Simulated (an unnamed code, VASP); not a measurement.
# CaS (Oldhamite): VASP beside the unnamed code

One calculation is typed for both programs; each brings its own data sets and cutoff. How far apart do they land?

Program: the unnamed code. Level of theory: plane waves, with VASP 6.6.1 beside it; relaxation of cell and atoms at PBE and single point at PBE. Results are calculated unless marked as measured.

The database entry behind the starting cell differs from later determinations by our own check (0.1 to 0.3 % short, probably kX units), so it need not match the best structure at ambient conditions.

## (1) Starting point

The structure is cubic, space group Fm-3m (No. 225). Conventional cell: a = 5.686 Å, b = 5.686 Å, c = 5.686 Å, α = 90.00°, β = 90.00°, γ = 90.00°. Nearest to Ca lie 6 S at 2.84 Å. S has 6 Ca at 2.84 Å nearest. Farther neighbours and most contacts between anions are not listed.

## (2) VASP: relaxation of cell and atoms, PBE

The relaxed volume is the usual yardstick between codes: its relative difference is about their pressure difference at one cell divided by the bulk modulus.

Lines of VASP's logs that name or quote its potential files are left out.

The input, INCAR:

```
SYSTEM = CaS
PREC = Accurate
ENCUT = 350
EDIFF = 1E-06
NELM = 120
ISMEAR = 0
SIGMA = 0.1
LREAL = .FALSE.
ALGO = Normal
GGA = PE
NBANDS = 13
LORBIT = 11
LWAVE = .FALSE.
LCHARG = .FALSE.
KPAR = 3
IBRION = 2
NSW = 40
ISIF = 3
EDIFFG = -0.02
POTIM = 0.4
```

The input, POSCAR:

```
CaS
1.0
    0.0000000000      2.8430000000      2.8430000000
    2.8430000000      0.0000000000      2.8430000000
    2.8430000000      2.8430000000      0.0000000000
Ca S
1 1
Direct
    0.0000000000      0.0000000000      0.0000000000
    0.5000000000      0.5000000000      0.5000000000
```

The input, KPOINTS:

```
Automatic mesh
0
Gamma
6 6 6
0 0 0
```

Potentials, in the order of the species: Ca_pv and S (PBE family, release 64).

The run is started by

```sh
> mpirun -np 3 vasp_std
```

Numbers of over 12 decimals in the logs are rounded to 6 here.

Output:

```text
[banner, memory and clock lines left out]
running    3 mpi-ranks, on    1 nodes
 distrk:  each k-point on    1 cores,    3 groups
 distr:  one band on    1 cores,    1 groups

 POSCAR found type information on POSCAR CaS
 POSCAR found :  2 types and       2 ions
 LDA part: xc-table for (Slater+PW92), standard interpolation
 POSCAR, INCAR and KPOINTS ok, starting setup
 FFT: planning ... GRIDC
 FFT: planning ... GRID_SOFT
 FFT: planning ... GRID
 WAVECAR not read
 entering main loop
       N       E                     dE             d eps       ncg     rms          rms(c)
DAV:   1     0.787454575085E+02    0.78745E+02   -0.41959E+03   436   0.118E+03
DAV:   2    -0.884218261234E+00   -0.79630E+02   -0.76102E+02   416   0.263E+02
DAV:   3    -0.101378143550E+02   -0.92536E+01   -0.90932E+01   546   0.774E+01
DAV:   4    -0.105738804245E+02   -0.43607E+00   -0.43501E+00   547   0.165E+01
DAV:   5    -0.105875363202E+02   -0.13656E-01   -0.13654E-01   651   0.250E+00    0.380E+00
DAV:   6    -0.103579541659E+02    0.22958E+00   -0.57372E-01   625   0.485E+00    0.318E+00
DAV:   7    -0.103641221042E+02   -0.61679E-02   -0.84891E-02   521   0.213E+00    0.168E+00
DAV:   8    -0.103750909611E+02   -0.10969E-01   -0.12285E-02   496   0.177E+00    0.119E-01
DAV:   9    -0.103757598709E+02   -0.66891E-03   -0.96305E-04   608   0.344E-01    0.165E-01
DAV:  10    -0.103758683717E+02   -0.10850E-03   -0.12894E-04   574   0.161E-01    0.642E-02
DAV:  11    -0.103759026098E+02   -0.34238E-04   -0.72509E-05   449   0.846E-02    0.292E-02
DAV:  12    -0.103759039392E+02   -0.13294E-05   -0.40754E-06   668   0.199E-02    0.447E-03
DAV:  13    -0.103759042863E+02   -0.34717E-06   -0.41624E-07   283   0.462E-03
   1 F= -.10375904E+02 E0= -.10375904E+02  d E =-.103759E+02
 curvature:   0.00 expect dE= 0.000E+00 dE for cont linesearch  0.000E+00
 trial: gam= 0.00000 g(F)=  0.446E-63 g(S)=  0.276E-02 ort = 0.000E+00 (trialstep = 0.100E+01)
 search vector abs. value=  0.276E-02
 bond charge predicted
       N       E                     dE             d eps       ncg     rms          rms(c)
DAV:   1    -0.103856475400E+02   -0.97436E-02   -0.23525E-01   451   0.825E+00    0.536E-01
DAV:   2    -0.103792089374E+02    0.64386E-02   -0.14282E-02   517   0.126E+00    0.274E-01
DAV:   3    -0.103774318941E+02    0.17770E-02   -0.53114E-03   532   0.930E-01    0.134E-01
DAV:   4    -0.103773737415E+02    0.58153E-04   -0.15464E-04   651   0.129E-01    0.103E-01
DAV:   5    -0.103773384833E+02    0.35258E-04   -0.29158E-05   641   0.999E-02    0.322E-02
DAV:   6    -0.103773346127E+02    0.38706E-05   -0.90399E-06   616   0.274E-02    0.706E-03
DAV:   7    -0.103773348140E+02   -0.20130E-06   -0.23070E-07   263   0.476E-03
   2 F= -.10377335E+02 E0= -.10377335E+02  d E =-.143053E-02
 trial-energy change:   -0.001431  1 .order   -0.001444   -0.002764   -0.000124
 step:   1.0487(harm=  1.0471)  dis= 0.00000  next Energy=   -10.377338 (dE=-0.143E-02)
 reached required accuracy - stopping structural energy minimisation
```

OUTCAR, selected parts (step 2):

```text
ion  position               nearest neighbor table
   1  0.000  0.000  0.000-   2 2.84   2 2.84   2 2.84   2 2.84   2 2.84   2 2.84
   2  0.500  0.500  0.500-   1 2.84   1 2.84   1 2.84   1 2.84   1 2.84   1 2.84

  LATTYP: Found a face centered cubic cell.
 ALAT       =     5.6860000000

 Subroutine GETGRP returns: Found 48 space group operations
 (whereof 48 operations were pure point group operations)

The static configuration has the point symmetry O_h .

 Found     16 irreducible k-points:

   k-points           NKPTS =     16   k-points in BZ     NKDIM =     16   number of bands    NBANDS=     13

   dimension x,y,z NGX =    28 NGY =   28 NGZ =   28
   dimension x,y,z NGXF=    56 NGYF=   56 NGZF=   56

   ENCUT  =  350.0 eV  25.72 Ry    5.07 a.u.   6.13  6.13  6.13*2*pi/ulx,y,z

   NELECT =      14.0000    total number of electrons

 k-points in reciprocal lattice and weights: Automatic mesh
   0.00000000  0.00000000  0.00000000       0.005
   0.16666667  0.00000000  0.00000000       0.037
   0.33333333  0.00000000  0.00000000       0.037
   0.50000000  0.00000000  0.00000000       0.019
   0.16666667  0.16666667  0.00000000       0.028
   0.33333333  0.16666667  0.00000000       0.111
   0.50000000  0.16666667  0.00000000       0.111
  -0.33333333  0.16666667  0.00000000       0.111
  -0.16666667  0.16666667  0.00000000       0.056
[...]
-0.33333333  0.33333333  0.16666667       0.111
  -0.33333333  0.50000000  0.16666667       0.056

 average (electrostatic) potential at core
       1 -46.2935       2 -86.6352

 E-fermi :   3.2872

 k-point     1 :       0.0000    0.0000    0.0000
  band No.  band energies     occupation
    ...
      3     -17.3146      2.00000
      4      -8.4319      2.00000
      5       2.8759      2.00000
      6       2.8759      2.00000
      7       2.8759      2.00000
      8       6.9736      0.00000
      9       7.0442      0.00000
     10       7.0442      0.00000
     11       7.0442      0.00000
     12       7.6368      0.00000
    ...

 k-point     2 :       0.1667    0.0000    0.0000
  band No.  band energies     occupation
    ...
      3     -17.3178      2.00000
      4      -8.2494      2.00000
      5       1.8401      2.00000
      6       2.5160      2.00000
      7       2.5160      2.00000
      8       7.0450      0.00000
      9       7.4296      0.00000
     10       7.4296      0.00000
     11       8.2040      0.00000
     12       8.3263      0.00000
    ...

 k-point     3 :       0.3333    0.0000    0.0000
  band No.  band energies     occupation
    ...
      3     -17.3242      2.00000
      4      -7.8540      2.00000
      5       0.4066      2.00000
      6       1.9647      2.00000
      7       1.9647      2.00000
      8       7.4026      0.00000
      9       8.3484      0.00000
     10       8.3484      0.00000
     11       9.5004      0.00000
     12       9.8166      0.00000
    ...

  Total        0.0098365      0.0098365      0.0098365     -0.0000000      0.0000000     -0.0000000
  in kB        0.3386149      0.3386149      0.3386149     -0.0000000      0.0000000     -0.0000000
  external PRESSURE =       0.3386149 kB  Pullay stress =       0.0000000 kB

  energy-cutoff  :      350.00
  volume of cell :       46.54
      direct lattice vectors                 reciprocal lattice vectors
     0.000000000  2.854988327  2.854988327    -0.175132065  0.175132065  0.175132065
     2.854988327  0.000000000  2.854988327     0.175132065 -0.175132065  0.175132065
     2.854988327  2.854988327  0.000000000     0.175132065  0.175132065 -0.175132065

 POSITION                                       TOTAL-FORCE (eV/Angst)
 -----------------------------------------------------------------------------------
      2.85499      5.70998      2.85499         0.000000     -0.000000     -0.000000
      2.85499      2.85499      2.85499        -0.000000      0.000000      0.000000
 -----------------------------------------------------------------------------------
    total drift:                                0.000000      0.000000      0.000000

  FREE ENERGIE OF THE ION-ELECTRON SYSTEM (eV)
  ---------------------------------------------------
  free  energy   TOTEN  =       -10.3773348140 eV

  energy  without entropy=      -10.3773348140  energy(sigma->0) =      -10.37733481

 reached required accuracy - stopping structural energy minimisation

 total charge
# of ion       s       p       d       tot
------------------------------------------
    1        0.192   6.176   0.485   6.853
    2        1.313   2.471   0.000   3.785
--------------------------------------------------
tot          1.505   8.647   0.485  10.637

[... 3 further parts left out ...]
```

CONTCAR:

```
CaS
   1.00000000000000
     0.0000000000000000    2.8549883268681624    2.8549883268681624
     2.8549883268681624    0.0000000000000000    2.8549883268681624
     2.8549883268681624    2.8549883268681624    0.0000000000000000
  Ca              S
     1     1
Direct
     1.0000000000000000    0.0000000000000000    1.0000000000000000
     0.5000000000000000    0.5000000000000000    0.5000000000000000
```

The run keeps the 48 symmetry operations of its start, so it cannot find a distortion of lower symmetry.

## (3) the unnamed code: relaxation of cell and atoms, PBE

The unnamed code runs on its default PAW (the set named soft_2) files.

The same cell, functional, mesh and smearing now go to the unnamed code, which takes its cutoff from its data sets.

The input, input.yaml:

```yaml
crystal:
  lattice:
    - [0.0, 2.843, 2.843]
    - [2.843, 0.0, 2.843]
    - [2.843, 2.843, 0.0]
  atoms:
    - { symbol: Ca, position: [0.0, 0.0, 0.0] }
    - { symbol: S, position: [0.5, 0.5, 0.5] }
hamiltonian:
  xc: pbe
  pseudopotentials: { kind: paw }
kpoints:
  mp_grid: { grid: [6, 6, 6] }
scf:
  occupations: { method: gaussian, width: 0.1 }
relax:
  f_tol: 0.01
  max_steps: 60
  cell: { stress_tol: 0.05 }
output:
  forces: true
  stress: true
  write_density: true
  write_potential: true
  elf: true
  volumetric_format: npy
```

The run is started by

```sh
> dft run input.yaml --threads 4 --pin off --max-ram 9216MiB --backend cpu --events-out ev --progress --plain --runs-dir out
```

Output:

```text
Engine: dft, x86_64-unknown-linux-gnu
Pseudopotentials: kind: paw
Pseudopotential: Ca, paw, valence charge 10, recommended cutoff 420 eV (normal), Ca.paw
Pseudopotential: S, paw, valence charge 6, recommended cutoff 420 eV (normal), S.paw
Functional definition: PBE
  parameter kappa = 0.804
  parameter beta = 0.066725
  exchange = pbe_x(kappa = kappa, mu = beta*pi^2/3)
  correlation = pbe_c(beta = beta)
Crystal: 2 atoms, lattice volume = 45.958 Å³
Basis set: ecut = 420 eV, 893 PW (Γ), exchange–correlation on 54×54×54 points (8 copies of the dense FFT grid, shifted against one another)
Bands: 12, of which v1, the nominal top of the filled ones, is band 8 counted from 1 (7 counted from 0)
Symmetry: 48 space group operations
Space group: Fm-3m (ITA 225), of the structure as read, at distance tolerance 3.6e-5 Å
k-points: 16 of 216
Non-local potential: Ca, projectors of the file, l = 0: 3, l = 1: 2, l = 2: 2
Non-local potential: S, projectors of the file, l = 0: 2, l = 1: 2, l = 2: 2
PAW form: soft (Blöchl's): semilocal exchange-correlation on the pseudo side does not see the compensation charge
PAW one-centre angular grid: Ca, 110 points (default); XC on 64 Gauss nodes
PAW one-centre angular grid: S, 110 points (default); XC on 64 Gauss nodes
Initial density: superposition of atomic densities (neutral atoms: chi_scale 0, normalization atom), corrected by the library's trained network
Initial wavefunctions: pseudopotential atomic-orbital guess
Functional: x = pbe(κ = 0.804, μ = 0.219515), c = pbe(β = 0.066725)
SCF iter   1: F=—  HF=-2723.259971 eV  |F-HF|=—  |Δ(HF+E_count)|=         —  Δρ=3.59e-4  dr2=3.63e-5  ethr=1.77e-3  ⟨swp⟩=6.7  Hψ=1305  notcnv=0
preconditioner: auto → none  [insulator: Δε(μ)=2.346 eV  Ē_g=16.334 eV  σ=0.100 eV  W_gap=1.00  n_scr=14 (ndim 8)  ℏωp=20.5 eV  f_vac=0.000  D(μ)=0.00/eV (n_scr^D=0)  ε∞_Penn≈2.6]
SCF iter   2: F=—  HF=-2723.260023 eV  |F-HF|=—  |Δ(HF+E_count)|=   5.22e-5  Δρ=3.05e-4  dr2=6.73e-5  ethr=2.27e-7  ⟨swp⟩=3.0  Hψ=494  notcnv=0
SCF iter   3: F=—  HF=-2723.260019 eV  |F-HF|=—  |Δ(HF+E_count)|=   4.32e-6  Δρ=9.96e-5  dr2=2.41e-6  ethr=2.27e-7  ⟨swp⟩=2.9  Hψ=309  notcnv=0
SCF iter   4: F=—  HF=-2723.260033 eV  |F-HF|=—  |Δ(HF+E_count)|=   1.38e-5  Δρ=3.96e-5  dr2=5.19e-7  ethr=1.51e-8  ⟨swp⟩=2.0  Hψ=307  notcnv=0
SCF iter   5: F=—  HF=-2723.260035 eV  |F-HF|=—  |Δ(HF+E_count)|=   1.64e-6  Δρ=1.51e-5  dr2=1.49e-7  ethr=3.25e-9  ⟨swp⟩=2.4  Hψ=278  notcnv=0
SCF iter   6: F=-2723.260035 eV  HF=-2723.260035 eV  |F-HF|=1.50e-8  |Δ(HF+E_count)|=   1.73e-8  Δρ=5.02e-6  dr2=1.90e-8  ethr=6.25e-10  ⟨swp⟩=8.3  Hψ=982  notcnv=0
SCF 1 converged in 6 iterations: F = -2723.260035 eV  dr2 = 1.90e-8
  greatest PAW one-centre occupation: 0.995 electrons in one spin orbital (limit 2), on the Ca atom at site 0 (counted from 0), in its partial waves of l = 0
relax step   1: F+E_penalty+E_count = -2723.26003454 eV  Δ(F+E_penalty+E_count) = +0.000e0 eV  max|allowed force component| = 3.188e-30 eV/Å  Δτ_max = 0.0000 Å  P = +0.802 GPa  Ω = 45.958 Å³  (6 SCF iters, dr2 threshold 1.00e-7 eV, accepted)
[...]
relax step   2: F+E_penalty+E_count = -2723.26112252 eV  Δ(F+E_penalty+E_count) = -1.088e-3 eV  max|allowed force component| = 1.249e-30 eV/Å  Δτ_max = 0.0000 Å  P = -0.413 GPa  Ω = 46.935 Å³  energy of the carried Pulay correction = -3.281e-5 eV  (5 SCF iters, dr2 threshold 2.00e-7 eV, accepted)
[...]
relax step   3: F+E_penalty+E_count = -2723.26157888 eV  Δ(F+E_penalty+E_count) = -4.564e-4 eV  max|allowed force component| = 1.475e-30 eV/Å  Δτ_max = 0.0000 Å  P = -0.009 GPa  Ω = 46.598 Å³  energy of the carried Pulay correction = -2.159e-5 eV  (4 SCF iters, dr2 threshold 2.00e-7 eV, accepted)
[...]
relax step   4: F+E_penalty+E_count = -2723.26160344 eV  Δ(F+E_penalty+E_count) = -2.456e-5 eV  max|allowed force component| = 2.465e-30 eV/Å  Δτ_max = 0.0000 Å  P = -0.009 GPa  Ω = 46.598 Å³  stress off target by 8.72e-3 GPa  SCF on the basis re-selected at this cell (its energy is not comparable with the rows above)  (5 SCF iters)
basis re-selected at this cell: Δ(F+E_penalty+E_count) = -2.456e-5 eV, ΔP = -0.000 GPa vs the last step (what re-selecting the basis moved, of the pressure what is left beyond the Pulay correction that the steps carried, after the strain that the cell walked since its last selection, with what the two solves' SCF thresholds leave and, on support functions, any second-order correction that the steps lacked; it is no m [...]
SCF converged after 5 iterations
Free energy (F): -2723.261603 eV
Harris-Foulkes:  -2723.261603 eV  (|F-HF|=4.55e-13)
Internal energy: -2723.261603 eV  (E = F + TS)
E sigma→0 (E₀):  -2723.261603 eV
Fermi energy:    7.066810 eV
--- Per-component energies (eV) ---
  E_band       = -136.230072
  E_kinetic    = 386.287454
  E_local      = -827.706571  (includes V_loc(G=0)·N_el)
  E_nonlocal   = 91.642806
  E_hartree    = 271.855510
  E_xc         = -235.947239
  E_vxc        = -260.720042  (∫ρ·V_xc dr)
  E_paw        = -1458.653467  (= ΣΔE_a)
  E_vpaw       = -69.444772  (= ΣTr[D̂ρ^β])
  E_aug_tail   = -0.000004  (compensation charges beyond the density's cutoff)
  E_ewald      = -950.740093
  E_smearing   = -0.000000  (= −TS)
  E_closure    = -0.000000  (closes the sum)
  Σ components = -2723.261603   (vs F -2723.261603, Δ=0.00e0)
--- Forces (eV/Å), atoms counted from 1 ---
  atom   1  Ca    -0.00000000     0.00000000    -0.00000000
  atom   2  S      0.00000000    -0.00000000    -0.00000000
  max |Σ_I F_I| component: 3.22e-30 eV/Å
--- Stress (GPa, compression-positive) ---
       -0.008720      -0.000000      -0.000000
       -0.000000      -0.008720      -0.000000
       -0.000000      -0.000000      -0.008720
  P = ⅓ Tr σ = -0.0087 GPa (-0.087 kbar)
--- Band table (eV; the first three rows and the last of 16) ---
  k-point 0: bands = [... 4 lower, -5.4140, 5.8760, 5.8760, 5.8760, 9.9733, 10.0402, 10.0402, 10.0402]
  k-point 1: bands = [... 4 lower, -5.2335, 4.8441, 5.5175, 5.5175, 10.0420, 10.4229, 10.4229, 11.2007]
  k-point 2: bands = [... 4 lower, -4.8425, 3.4159, 4.9680, 4.9680, 10.3997, 11.3370, 11.3370, 12.4932]
  k-point 15: bands = [... 4 lower, -4.7183, 3.8371, 4.4880, 4.5135, 9.5517, 11.7433, 11.7548, 12.3562]
--- Relaxed structure (3 steps of the walk, 3 accepted, 1 SCFs on fresh bases) ---
  F+E_penalty+E_count = -2723.26160344 eV   max|allowed force component| = 2.465e-30 eV/Å   (the final SCF, on the basis selected at the relaxed cell)
  cell:  # Å, volume = 46.5981 Å³
    - [0, 2.856139, 2.856139]
    - [2.856139, 0, 2.856139]
    - [2.856139, 2.856139, 0]
  atoms:
    - { symbol: Ca, position: [0, 0, 0] }
    - { symbol: S, position: [0.5, 0.5, 0.5] }
```

Wall time 2.6 s (4 threads of AMD EPYC 9R14 (Zen 4), shared host); peak memory 0.34 GiB; 4.4 s of CPU time.

## (4) Differences

Known differences besides the potentials themselves: both relaxations stop at a tolerance, which leaves soft axes loose, and VASP keeps its plane-wave basis; the data sets hold 16 valence electrons in the unnamed code (default PAW (the set named soft_2) files) and 14 in VASP; the cutoff is 420 eV in the unnamed code and 350 eV in VASP; VASP leaves aspherical gradient terms in its spheres out (LASPH is not set), the unnamed code keeps them; the unnamed code adds a Pulay correction to the stress that steers its cell, VASP none. Total energies have different zeros and are not compared.

Both answers:

```
                                         quantity  unnamed  VASP  difference
                                      volume (Å³)   46.60  46.54     +0.12 %
edge a after relaxation, in the typed setting (Å)   4.039  4.038     +0.04 %
```

The walks stopped with -0.01 GPa left in the unnamed code and 0.03 GPa in VASP; each walk ends within a tolerance, so the volume difference is uncertain by about these residues over the bulk modulus, most in soft cells.

(Continued in part 2 of 2.)

[Lines on the potential files, build, host, timing and source positions are cut from VASP's logs without a mark.]

[Logs are printed without paths, hosts, clocks, repeated set-up lines and the standing remarks that a program may print on its own settings, such as how far it seeks lower states.]

[Hosts, paths, dates, database ids (printed as entryN), source tags and the programs' standing remarks are cut or masked in the printed files.]
